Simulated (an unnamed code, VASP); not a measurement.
# Cross-check of AlGaP2 between VASP and the unnamed code, part 3 of 3

Wanted: the spread between two codes on one cell, functional and k mesh. The cell is taken from a series of runs on this material, whose earlier steps may have relaxed, scaled, displaced or heated it; both programs get it as it stands.

VASP 6.6.1 and the unnamed code.

So far: The structure; the unnamed code: zone-centre phonons, PBEsol; VASP: zone-centre phonons, PBEsol.

**3. VASP: zone-centre phonons, PBEsol (continued)**

Level of this step: PBEsol; plane waves and PAW (Al, Ga_d, P) (VASP).

Numbers of over 12 decimals in the logs are rounded to 6 here.

OUTCAR, selected parts (step 3):

```text
NELECT = 26.4

 ion  position               nearest neighbor table
   1  0.500  0.500  0.500-   3 2.36   4 2.36   4 2.36   3 2.36
   2  0.000  0.000  0.000-   3 2.36   4 2.36   3 2.36   4 2.36
   3  0.000  0.500  0.250-   2 2.36   2 2.36   1 2.36   1 2.36
   4  0.500  0.000  0.750-   2 2.36   2 2.36   1 2.36   1 2.36

  LATTYP: Found a simple tetragonal cell.
 ALAT       =     3.8590823441
 C/A-ratio  =     1.4128612396

 Subroutine GETGRP returns: Found  8 space group operations
 (whereof  8 operations were pure point group operations)

The static configuration has the point symmetry D_2d.

 Found     84 irreducible k-points:

   k-points           NKPTS =     84   k-points in BZ     NKDIM =     84   number of bands    NBANDS=     19

   dimension x,y,z NGX =    28 NGY =   28 NGZ =   40
   dimension x,y,z NGXF=    56 NGYF=   56 NGZF=   80

   ENCUT  =  500.0 eV  36.75 Ry    6.06 a.u.   7.04  7.04  9.94*2*pi/ulx,y,z

 k-points in reciprocal lattice and weights: Automatic mesh
   0.00000000  0.00000000  0.00000000       0.002
   0.10000000  0.00000000  0.00000000       0.007
   0.20000000  0.00000000  0.00000000       0.007
   0.30000000  0.00000000  0.00000000       0.007
   0.40000000  0.00000000  0.00000000       0.007
   0.50000000  0.00000000  0.00000000       0.003
   0.10000000  0.10000000  0.00000000       0.007
   0.20000000  0.10000000  0.00000000       0.013
   0.30000000  0.10000000  0.00000000       0.013
[...]
0.50000000  0.40000000  0.50000000       0.007
   0.50000000  0.50000000  0.50000000       0.002

 average (electrostatic) potential at core
       1 -74.9933       2 -64.9997       3 -83.0123       4 -83.0123

  Total        3.5269864      3.5269864      3.7306102      0.0000000      0.0000000      0.0000000
  in kB       69.5925458     69.5925458     73.6103378      0.0000000      0.0000000      0.0000000
  external PRESSURE =      70.9318098 kB  Pullay stress =       0.0000000 kB

  energy-cutoff  :      500.00
  volume of cell :       81.20
      direct lattice vectors                 reciprocal lattice vectors
     3.859082344  0.000000000  0.000000000     0.259128961  0.000000000  0.000000000
     0.000000000  3.859082344  0.000000000     0.000000000  0.259128961  0.000000000
     0.000000000  0.000000000  5.452347864     0.000000000  0.000000000  0.183407227

 POSITION                                       TOTAL-FORCE (eV/Angst)
 -----------------------------------------------------------------------------------
      1.92954      1.92954      2.72617         0.000000      0.000000      0.000000
      0.00000      0.00000      0.00000        -0.000000      0.000000      0.000000
      0.00000      1.92954      1.36133         0.000000      0.000000      0.137339
      1.92954      0.00000      4.09101         0.000000     -0.000000     -0.137339
 -----------------------------------------------------------------------------------
    total drift:                               -0.000000     -0.000000     -0.000000

 Eigenvectors and eigenvalues of the dynamical matrix
 ----------------------------------------------------

   1 f  =   12.397007 THz    77.892690 2PiTHz  413.519629 cm-1    51.269877 meV
             X         Y         Z           dx          dy          dz
      1.929541  1.929541  2.726174     0.681562   -0.206777   -0.000000
      0.000000  0.000000  0.000000     0.033816   -0.010259   -0.000000
      0.000000  1.929541  1.361333    -0.670649    0.005018    0.000000
      1.929541  0.000000  4.091015    -0.016541    0.203466    0.000000

   2 f  =   12.397007 THz    77.892690 2PiTHz  413.519629 cm-1    51.269877 meV
             X         Y         Z           dx          dy          dz
      1.929541  1.929541  2.726174     0.206777    0.681562    0.000000
      0.000000  0.000000  0.000000     0.010259    0.033816    0.000000
      0.000000  1.929541  1.361333    -0.203466   -0.016541   -0.000000
      1.929541  0.000000  4.091015    -0.005018   -0.670649   -0.000000

   3 f  =   12.111602 THz    76.099439 2PiTHz  403.999550 cm-1    50.089538 meV
             X         Y         Z           dx          dy          dz
      1.929541  1.929541  2.726174    -0.000000    0.000000   -0.768940
      0.000000  0.000000  0.000000     0.000000    0.000000   -0.114797
      0.000000  1.929541  1.361333     0.000000   -0.000000    0.444720
      1.929541  0.000000  4.091015    -0.000000   -0.000000    0.444720

   4 f  =   10.086405 THz    63.374749 2PiTHz  336.446239 cm-1    41.713998 meV
             X         Y         Z           dx          dy          dz
      1.929541  1.929541  2.726174     0.000000   -0.000000   -0.000000
      0.000000  0.000000  0.000000     0.000000   -0.000000   -0.000000
      0.000000  1.929541  1.361333     0.000000    0.000000    0.707107
      1.929541  0.000000  4.091015    -0.000000   -0.000000   -0.707107

   5 f  =   10.052055 THz    63.158922 2PiTHz  335.300451 cm-1    41.571939 meV
             X         Y         Z           dx          dy          dz
      1.929541  1.929541  2.726174     0.000713    0.036982    0.000000
      0.000000  0.000000  0.000000     0.009565    0.496289   -0.000000
      0.000000  1.929541  1.361333     0.001617   -0.863087    0.000000
      1.929541  0.000000  4.091015    -0.016634    0.083896   -0.000000

   6 f  =   10.052055 THz    63.158922 2PiTHz  335.300451 cm-1    41.571939 meV
             X         Y         Z           dx          dy          dz
      1.929541  1.929541  2.726174     0.036982   -0.000713    0.000000
      0.000000  0.000000  0.000000     0.496289   -0.009565    0.000000
      0.000000  1.929541  1.361333     0.083896    0.016634   -0.000000
      1.929541  0.000000  4.091015    -0.863087   -0.001617    0.000000

   7 f  =    7.694353 THz    48.345048 2PiTHz  256.656003 cm-1    31.821274 meV
             X         Y         Z           dx          dy          dz
      1.929541  1.929541  2.726174    -0.000000    0.000000   -0.488119
      0.000000  0.000000  0.000000    -0.000000   -0.000000    0.740732
      0.000000  1.929541  1.361333    -0.000000    0.000000   -0.326386
      1.929541  0.000000  4.091015     0.000000    0.000000   -0.326386

   8 f  =    3.191035 THz    20.049867 2PiTHz  106.441486 cm-1    13.197056 meV
             X         Y         Z           dx          dy          dz
      1.929541  1.929541  2.726174     0.555024    0.116204    0.000000
      0.000000  0.000000  0.000000    -0.546961   -0.114516    0.000000
      0.000000  1.929541  1.361333     0.542346   -0.049832    0.000000
      1.929541  0.000000  4.091015    -0.238011    0.113550    0.000000

   9 f  =    3.191035 THz    20.049867 2PiTHz  106.441486 cm-1    13.197056 meV
             X         Y         Z           dx          dy          dz
      1.929541  1.929541  2.726174    -0.116204    0.555024   -0.000000
      0.000000  0.000000  0.000000     0.114516   -0.546961   -0.000000
      0.000000  1.929541  1.361333    -0.113550   -0.238011   -0.000000
      1.929541  0.000000  4.091015     0.049832    0.542346   -0.000000

  10 f/i=    0.003170 THz     0.019915 2PiTHz    0.105724 cm-1     0.013108 meV
             X         Y         Z           dx          dy          dz
      1.929541  1.929541  2.726174     0.331217   -0.245131    0.000000
      0.000000  0.000000  0.000000     0.533232   -0.394640    0.000000
      0.000000  1.929541  1.361333     0.354731   -0.262947    0.000000
      1.929541  0.000000  4.091015     0.355290   -0.262533    0.000000

  11 f/i=    0.003170 THz     0.019915 2PiTHz    0.105724 cm-1     0.013108 meV
             X         Y         Z           dx          dy          dz
      1.929541  1.929541  2.726174    -0.245131   -0.331217    0.000000
      0.000000  0.000000  0.000000    -0.394640   -0.533232    0.000000
      0.000000  1.929541  1.361333    -0.262533   -0.355290    0.000000
      1.929541  0.000000  4.091015    -0.262947   -0.354731    0.000000

  12 f/i=    0.010512 THz     0.066046 2PiTHz    0.350629 cm-1     0.043472 meV
             X         Y         Z           dx          dy          dz
      1.929541  1.929541  2.726174     0.000000    0.000000    0.412880
      0.000000  0.000000  0.000000     0.000000    0.000000    0.661920
      0.000000  1.929541  1.361333     0.000000    0.000000    0.442375
      1.929541  0.000000  4.091015     0.000000    0.000000    0.442375

 ELASTIC MODULI CONTR FROM IONIC RELAXATION (kBar)
 Direction    XX          YY          ZZ          XY          YZ          ZX
 --------------------------------------------------------------------------------
 XX        -412.1183    411.4199     -1.1446      0.0000      0.0000      0.0000
 YY         411.4199   -412.1183     -1.1446      0.0000     -0.0000     -0.0000
 ZZ          -1.1446     -1.1446     -3.7522      0.0000     -0.0000      0.0000
 XY           0.0000      0.0000      0.0000      0.0000      0.0000      0.0000
 YZ           0.0000     -0.0000     -0.0000      0.0000   -386.1220     -0.0000
 ZX           0.0000     -0.0000      0.0000      0.0000     -0.0000   -425.9405
 --------------------------------------------------------------------------------
```

**4. Side by side**

Known differences besides the potentials themselves: the cutoff is 420 eV in the unnamed code and 500 eV in VASP; the unnamed code makes its cores anew for this functional, VASP keeps those of its PBE data sets. Total energies have different zeros and are not compared.

Both answers:

| quantity | unnamed code | VASP | difference |
| --- | --- | --- | --- |
| optical mode 1 to 2 (cm⁻¹) | 106.6 | 106.4 | +0.19 % |
| optical mode 3 (cm⁻¹) | 256.3 | 256.7 | -0.15 % |
| optical mode 4 to 5 (cm⁻¹) | 336.7 | 335.3 | +0.41 % |
| optical mode 6 (cm⁻¹) | 336.8 | 336.4 | +0.12 % |
| optical mode 7 (cm⁻¹) | 404.1 | 404.0 | +0.04 % |
| optical mode 8 to 9 (cm⁻¹) | 413.1 | 413.5 | -0.11 % |

Modes are paired by rising frequency, not by their patterns, so a pair may set unlike modes beside each other; they are those without the splitting of longitudinal modes. The cell carries a charge of -0.4 e against a uniform background, so its pressure also hangs on how the neutralising background is counted, and in a defect's cell a gap may be the spacing between its levels.

**5. What came out**

| Quantity | Value |
| --- | --- |
| r.m.s. difference of the optical zone-centre modes, each program's sorted by frequency (zone-centre phonons, PBEsol) | 0.71 cm⁻¹ |

In words: The r.m.s. difference of the optical zone-centre modes, each program's sorted by frequency is 0.71 cm⁻¹ (zone-centre phonons, PBEsol). Such differences can come from data sets, numerical settings and the points named under the comparisons, not from the functional's error against experiment.

What the underlying runs cost (DFPT phonons, PBEsol, AlGaP2, 4 atoms, charge -0.4, k-mesh 10×10×6), on shared hosts:

| program | cutoff | hardware | wall time |
| --- | --- | --- | --- |
| VASP | 500 eV | 2 MPI ranks of Intel Xeon Platinum 8375C at 2.90GHz (Ice Lake) | not given |
| unnamed code | 420 eV | 4 threads of Arm Neoverse N1 | 86 s |

[Lines on the potential files, build, host, timing and source positions are cut from VASP's logs without a mark.]

[Logs are printed without paths, hosts, clocks, repeated set-up lines and the standing remarks that a program may print on its own settings, such as how far it seeks lower states.]

[Hosts, paths, dates, database ids (printed as entryN), source tags and the programs' standing remarks are cut or masked in the printed files.]

[VASP runs that did not converge can be left out without a line of their own.]
